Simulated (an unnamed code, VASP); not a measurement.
**FeS2 in two plane-wave programs**

Wanted: the spread between two codes on one cell, functional and k mesh. The cell is taken from a series of runs on this material, whose earlier steps may have relaxed, scaled, displaced or heated it; both programs get it as it stands.

Method: plane waves, with VASP 6.6.1 beside it; PBEsol, in the unnamed code.

## (1) Set-up

It takes space group Pa-3 (No. 205, cubic). The conventional cell has a = 5.418 Å, b = 5.418 Å, c = 5.418 Å, α = 90.00°, β = 90.00°, γ = 90.00°. Nearest to Fe lie 6 S at 2.26 Å. Nearest to S lie 1 S at 2.16 Å and 3 Fe at 2.26 Å. Farther neighbours and most contacts between anions are not listed.

As a file:

```xyz
12
Lattice="5.4178 0.0000 0.0000 0.0000 5.4178 0.0000 0.0000 0.0000 5.4178" Properties=species:S:1:pos:R:3 pbc="T T T"
Fe    0.0000    0.0000    0.0000
Fe    2.7089    0.0000    2.7089
Fe    2.7089    2.7089    0.0000
Fe    0.0000    2.7089    2.7089
S     2.0849    2.0849    2.0849
S     0.6240    3.3329    4.7938
S     4.7938    0.6240    3.3329
S     3.3329    4.7938    0.6240
S     3.3329    3.3329    3.3329
S     4.7938    2.0849    0.6240
S     0.6240    4.7938    2.0849
S     2.0849    0.6240    4.7938
```

## (2) VASP: single point, PBEsol

A single point takes one fixed geometry, so differences don't come from the geometry; what else differs is listed under the comparison.

Lines of VASP's logs that name or quote its potential files are left out.

File INCAR:

```
  PREC = Accurate
  ENCUT = 520
  EDIFF = 1E-6
  ISMEAR = 0
  SIGMA = 0.01
  LREAL = F
  LASPH = T
  NELM = 100
  ALGO = Normal
  ISIF = 2
  LWAVE = F
  LCHARG = F
  GGA = PS
  NBANDS = 52
```

File POSCAR:

```
FeS2
1.0
    5.4178000000      0.0000000000      0.0000000000
    0.0000000000      5.4178000000      0.0000000000
    0.0000000000      0.0000000000      5.4178000000
Fe S
4 8
Direct
    0.0000000000      0.0000000000      0.0000000000
    0.5000000000      0.0000000000      0.5000000000
    0.5000000000      0.5000000000      0.0000000000
    0.0000000000      0.5000000000      0.5000000000
    0.3848200000      0.3848200000      0.3848200000
    0.1151800000      0.6151800000      0.8848200000
    0.8848200000      0.1151800000      0.6151800000
    0.6151800000      0.8848200000      0.1151800000
    0.6151800000      0.6151800000      0.6151800000
    0.8848200000      0.3848200000      0.1151800000
    0.1151800000      0.8848200000      0.3848200000
    0.3848200000      0.1151800000      0.8848200000
```

File KPOINTS:

```
Automatic mesh
0
Gamma
  4 4 4
```

PAW data sets: Fe and S (PBE family, release 64).

Run with:

```
> mpirun -np 1 vasp_std > vasp.out
```

Numbers of over 12 decimals in the logs are rounded to 6 here.

What it wrote:

```text
[banner, memory and clock lines left out]
POSCAR found type information on POSCAR FeS
 POSCAR found :  2 types and      12 ions
|                                                                             |
|                                                                             |
|     You enforced a specific xc type in the INCAR file but a different       |
|     [... a line on the potential file left out ...]
|     I HOPE YOU KNOW WHAT YOU ARE DOING!                                     |
|                                                                             |

 LDA part: xc-table for (Slater+PW92), standard interpolation
 POSCAR, INCAR and KPOINTS ok, starting setup
 FFT: planning ... GRIDC
 FFT: planning ... GRID_SOFT
 FFT: planning ... GRID
 WAVECAR not read
 entering main loop
N       E                     dE             d eps       ncg     rms          rms(c)
DAV:   1     0.787867186510E+03    0.78787E+03   -0.33932E+04  1144   0.161E+03
DAV:   2     0.354815407819E+02   -0.75239E+03   -0.71960E+03  1144   0.409E+02
DAV:   3    -0.770566455673E+02   -0.11254E+03   -0.10370E+03  1592   0.162E+02
DAV:   4    -0.856234866884E+02   -0.85668E+01   -0.83711E+01  1552   0.463E+01
DAV:   5    -0.858323906284E+02   -0.20890E+00   -0.20833E+00  1560   0.788E+00    0.391E+01
DAV:   6    -0.105007810072E+03   -0.19175E+02   -0.14724E+02  1660   0.130E+02    0.500E+01
DAV:   7    -0.778549860670E+02    0.27153E+02   -0.69214E+01  1428   0.136E+02    0.137E+01
DAV:   8    -0.794257489637E+02   -0.15708E+01   -0.19800E+01  1284   0.151E+01    0.871E+00
DAV:   9    -0.789593071919E+02    0.46644E+00   -0.12342E+00  1528   0.111E+01    0.315E+00
DAV:  10    -0.789354059215E+02    0.23901E-01   -0.28106E-01  1648   0.285E+00    0.104E+00
DAV:  11    -0.789328076561E+02    0.25983E-02   -0.17770E-02  1328   0.106E+00    0.528E-01
DAV:  12    -0.789311906230E+02    0.16170E-02   -0.31846E-03  1688   0.300E-01    0.221E-01
DAV:  13    -0.789309772567E+02    0.21337E-03   -0.49458E-04  1676   0.154E-01    0.819E-02
DAV:  14    -0.789309592856E+02    0.17971E-04   -0.69079E-05  1592   0.447E-02    0.299E-02
DAV:  15    -0.789309584819E+02    0.80371E-06   -0.83781E-06  1196   0.209E-02
   1 F= -.78930958E+02 E0= -.78930958E+02  d E =-.423569E-31
```

Parts of OUTCAR (step 2):

```text
 ion  position               nearest neighbor table
   1  0.000  0.000  0.000-   6 2.26   7 2.26   8 2.26  10 2.26  11 2.26  12 2.26
   2  0.500  0.000  0.500-   5 2.26   7 2.26   8 2.26   9 2.26  11 2.26  12 2.26
   3  0.500  0.500  0.000-   5 2.26   6 2.26   8 2.26   9 2.26  10 2.26  12 2.26
   4  0.000  0.500  0.500-   5 2.26   6 2.26   7 2.26   9 2.26  10 2.26  11 2.26
   5  0.385  0.385  0.385-   9 2.16   3 2.26   4 2.26   2 2.26
   6  0.115  0.615  0.885-  10 2.16   3 2.26   4 2.26   1 2.26
   7  0.885  0.115  0.615-  11 2.16   2 2.26   4 2.26   1 2.26
   8  0.615  0.885  0.115-  12 2.16   2 2.26   3 2.26   1 2.26
   9  0.615  0.615  0.615-   5 2.16   3 2.26   4 2.26   2 2.26
  10  0.885  0.385  0.115-   6 2.16   3 2.26   4 2.26   1 2.26
  11  0.115  0.885  0.385-   7 2.16   2 2.26   4 2.26   1 2.26
  12  0.385  0.115  0.885-   8 2.16   2 2.26   3 2.26   1 2.26

----------------------------------------------------------------------------------------

  volume of cell :     159.0263

  direct lattice vectors                    reciprocal lattice vectors
     5.417800000  0.000000000  0.000000000     0.184576765  0.000000000  0.000000000
     0.000000000  5.417800000  0.000000000     0.000000000  0.184576765  0.000000000
     0.000000000  0.000000000  5.417800000     0.000000000  0.000000000  0.184576765

[...]
8      -4.0013      2.00000
      9       0.4823      2.00000
     10       0.8246      2.00000
     11       0.8246      2.00000
     12       1.6367      2.00000
     13       2.0293      2.00000
     14       2.0293      2.00000
     15       2.2619      2.00000
     16       2.9173      2.00000
     17       2.9173      2.00000
     18       3.4737      2.00000
     19       3.4737      2.00000
     20       4.0988      2.00000
     21       4.3570      2.00000
     22       4.3570      2.00000
     23       4.5069      2.00000
     24       4.8570      2.00000
     25       4.8570      2.00000
     26       5.0021      2.00000
     27       5.6814      2.00000
     28       5.6814      2.00000
     29       6.9635      2.00000
     30       6.9933      2.00000
     31       6.9933      2.00000
     32       7.0452      2.00000
     33       7.0885      2.00000
     34       7.0885      2.00000
     35       7.3757      2.00000
     36       7.3757      2.00000
     37       7.5021      2.00000
     38       7.5368      2.00000
     39       7.5368      2.00000
     40       7.7259      2.00000
     41       9.0049      0.00000
     42       9.4079      0.00000
     43       9.4080      0.00000
     44       9.6574      0.00000
     45       9.9312      0.00000
     46      10.0102      0.00000
     47      10.0102      0.00000
     48      10.5337      0.00000
     49      10.5337      0.00000
     50      10.8040      0.00000
     51      11.0883      0.00000
     52      11.0883      0.00000

 k-point     9 :       0.5000    0.2500    0.2500
  band No.  band energies     occupation
      1      -7.8657      2.00000
      2      -7.8657      2.00000
      3      -7.1235      2.00000
      4      -7.1235      2.00000
      5      -4.5824      2.00000
      6      -4.5824      2.00000
      7      -4.2641      2.00000
      8      -4.2641      2.00000
      9       0.5515      2.00000
     10       0.5515      2.00000
     11       1.4277      2.00000
     12       1.4277      2.00000
     13       1.6089      2.00000
     14       1.6089      2.00000
     15       2.9559      2.00000
     16       2.9559      2.00000
     17       3.4591      2.00000
     18       3.4591      2.00000
     19       3.7494      2.00000
     20       3.7494      2.00000
     21       4.4293      2.00000
     22       4.4293      2.00000
     23       4.9237      2.00000
     24       4.9237      2.00000
     25       5.0771      2.00000
     26       5.0771      2.00000
     27       5.6517      2.00000
     28       5.6517      2.00000
     29       6.8534      2.00000
     30       6.8534      2.00000
     31       7.0010      2.00000
     32       7.0010      2.00000
     33       7.0830      2.00000
     34       7.0830      2.00000
     35       7.2800      2.00000
     36       7.2800      2.00000
     37       7.5200      2.00000
     38       7.5200      2.00000
     39       7.6549      2.00000
     40       7.6549      2.00000
     41       9.2078      0.00000
     42       9.2078      0.00000
     43       9.6423      0.00000
     44       9.6423      0.00000
     45       9.8220      0.00000
     46       9.8220      0.00000
     47      10.2356      0.00000
     48      10.2356      0.00000
     49      10.6082      0.00000
     50      10.6082      0.00000
     51      10.9755      0.00000
     52      10.9755      0.00000

 k-point    10 :       0.5000    0.5000    0.2500
  band No.  band energies     occupation
      1      -7.4540      2.00000
      2      -7.4540      2.00000
      3      -7.4540      2.00000
      4      -7.4540      2.00000
      5      -4.5781      2.00000
      6      -4.5781      2.00000
      7      -4.5781      2.00000
      8      -4.5781      2.00000
      9       0.9186      2.00000
     10       0.9186      2.00000
     11       0.9186      2.00000
     12       0.9186      2.00000
     13       2.4675      2.00000
     14       2.4675      2.00000
     15       2.4675      2.00000
     16       2.4675      2.00000
     17       3.6112      2.00000
     18       3.6112      2.00000
     19       3.6112      2.00000
     20       3.6112      2.00000
     21       4.8420      2.00000
     22       4.8420      2.00000
     23       4.8420      2.00000
     24       4.8420      2.00000
     25       5.5018      2.00000
     26       5.5018      2.00000
     27       5.5018      2.00000
     28       5.5018      2.00000
     29       6.8399      2.00000
     30       6.8399      2.00000
     31       6.8399      2.00000
     32       6.8399      2.00000
     33       7.0932      2.00000
     34       7.0932      2.00000
     35       7.0932      2.00000
     36       7.0932      2.00000
     37       7.5169      2.00000
     38       7.5169      2.00000
     39       7.5169      2.00000
     40       7.5169      2.00000
     41       9.3229      0.00000
     42       9.3229      0.00000
     43       9.3229      0.00000
     44       9.3229      0.00000
     45       9.9912      0.00000
     46       9.9912      0.00000
     47       9.9912      0.00000
     48       9.9912      0.00000
     49      10.8765      0.00000
     50      10.8765      0.00000
     51      10.8765      0.00000
     52      10.8765      0.00000

 k-point    11 :       0.5000    0.5000    0.5000
  band No.  band energies     occupation
      1      -7.3462      2.00000
      2      -7.3462      2.00000
      3      -7.3462      2.00000
      4      -7.3462      2.00000
      5      -4.8394      2.00000
      6      -4.8394      2.00000
      7      -4.8394      2.00000
      8      -4.8394      2.00000
      9       1.3072      2.00000
     10       1.3072      2.00000
     11       1.3072      2.00000
     12       1.3072      2.00000
     13       2.4145      2.00000
     14       2.4145      2.00000
     15       2.4145      2.00000
     16       2.4145      2.00000
     17       3.2638      2.00000
     18       3.2638      2.00000
     19       3.2638      2.00000
     20       3.2638      2.00000
     21       5.4456      2.00000
     22       5.4456      2.00000
     23       5.4456      2.00000
     24       5.4456      2.00000
     25       5.7699      2.00000
     26       5.7699      2.00000
     27       5.7699      2.00000
     28       5.7699      2.00000
     29       6.5546      2.00000
     30       6.5546      2.00000
     31       6.5546      2.00000
     32       6.5546      2.00000
     33       6.7218      2.00000
     34       6.7218      2.00000
     35       6.7218      2.00000
     36       6.7218      2.00000
     37       7.3967      2.00000
     38       7.3967      2.00000
     39       7.3967      2.00000
     40       7.3967      2.00000
     41       9.1162      0.00000
     42       9.1162      0.00000
     43       9.1162      0.00000
     44       9.1162      0.00000
     45      10.1202      0.00000
     46      10.1202      0.00000
     47      10.1202      0.00000
     48      10.1202      0.00000
     49      10.9963      0.00000
     50      10.9963      0.00000
     51      10.9963      0.00000
     52      10.9963      0.00000

------------------------ aborting loop because EDIFF is reached ----------------------------------------

  FORCE on cell =-STRESS in cart. coord.  units (eV):
  Direction    XX          YY          ZZ          XY          YZ          ZX
  --------------------------------------------------------------------------------------
  augment    10.01187    10.01187    10.01187     0.00000     0.00000     0.00000
  -------------------------------------------------------------------------------------
  Total       -7.6528805     -7.6528805     -7.6528805     -0.0000000      0.0000000      0.0000000
  in kB      -77.1021713    -77.1021713    -77.1021713     -0.0000000      0.0000000      0.0000000
  external PRESSURE =     -77.1021713 kB  Pullay stress =       0.0000000 kB

 VOLUME and BASIS-vectors are now :
 -----------------------------------------------------------------------------
  energy-cutoff  :      520.00
  volume of cell :      159.03
      direct lattice vectors                 reciprocal lattice vectors
     5.417800000  0.000000000  0.000000000     0.184576765  0.000000000  0.000000000
     0.000000000  5.417800000  0.000000000     0.000000000  0.184576765  0.000000000
     0.000000000  0.000000000  5.417800000     0.000000000  0.000000000  0.184576765

 POSITION                                       TOTAL-FORCE (eV/Angst)
 -----------------------------------------------------------------------------------
      0.00000      0.00000      0.00000         0.000000      0.000000     -0.000000
      2.70890      0.00000      2.70890         0.000000      0.000000     -0.000000
      2.70890      2.70890      0.00000         0.000000      0.000000     -0.000000
      0.00000      2.70890      2.70890         0.000000      0.000000     -0.000000
      2.08488      2.08488      2.08488        -0.203604     -0.203604     -0.203604
      0.62402      3.33292      4.79378         0.203604      0.203604     -0.203604
      4.79378      0.62402      3.33292        -0.203604      0.203604      0.203604
      3.33292      4.79378      0.62402         0.203604     -0.203604      0.203604
      3.33292      3.33292      3.33292         0.203604      0.203604      0.203604
      4.79378      2.08488      0.62402        -0.203604     -0.203604      0.203604
      0.62402      4.79378      2.08488         0.203604     -0.203604     -0.203604
      2.08488      0.62402      4.79378        -0.203604      0.203604     -0.203604
 -----------------------------------------------------------------------------------
    total drift:                                0.000000      0.000000     -0.000000

  FREE ENERGIE OF THE ION-ELECTRON SYSTEM (eV)
  ---------------------------------------------------
  free  energy   TOTEN  =       -78.9309584819 eV

  energy  without entropy=      -78.9309584819  energy(sigma->0) =      -78.93095848
```

This run has no spin polarisation, so a moment on Fe, if there is one, isn't seen.

(Part 1 of 2 ends here.)

[Lines on the potential files, build, host, timing and source positions are cut from VASP's logs without a mark.]

[Logs are printed without paths, hosts, clocks, repeated set-up lines and the standing remarks that a program may print on its own settings, such as how far it seeks lower states.]

[Hosts, paths, dates, database ids (printed as entryN), source tags and the programs' standing remarks are cut or masked in the printed files.]

[VASP runs that did not converge can be left out without a line of their own.]
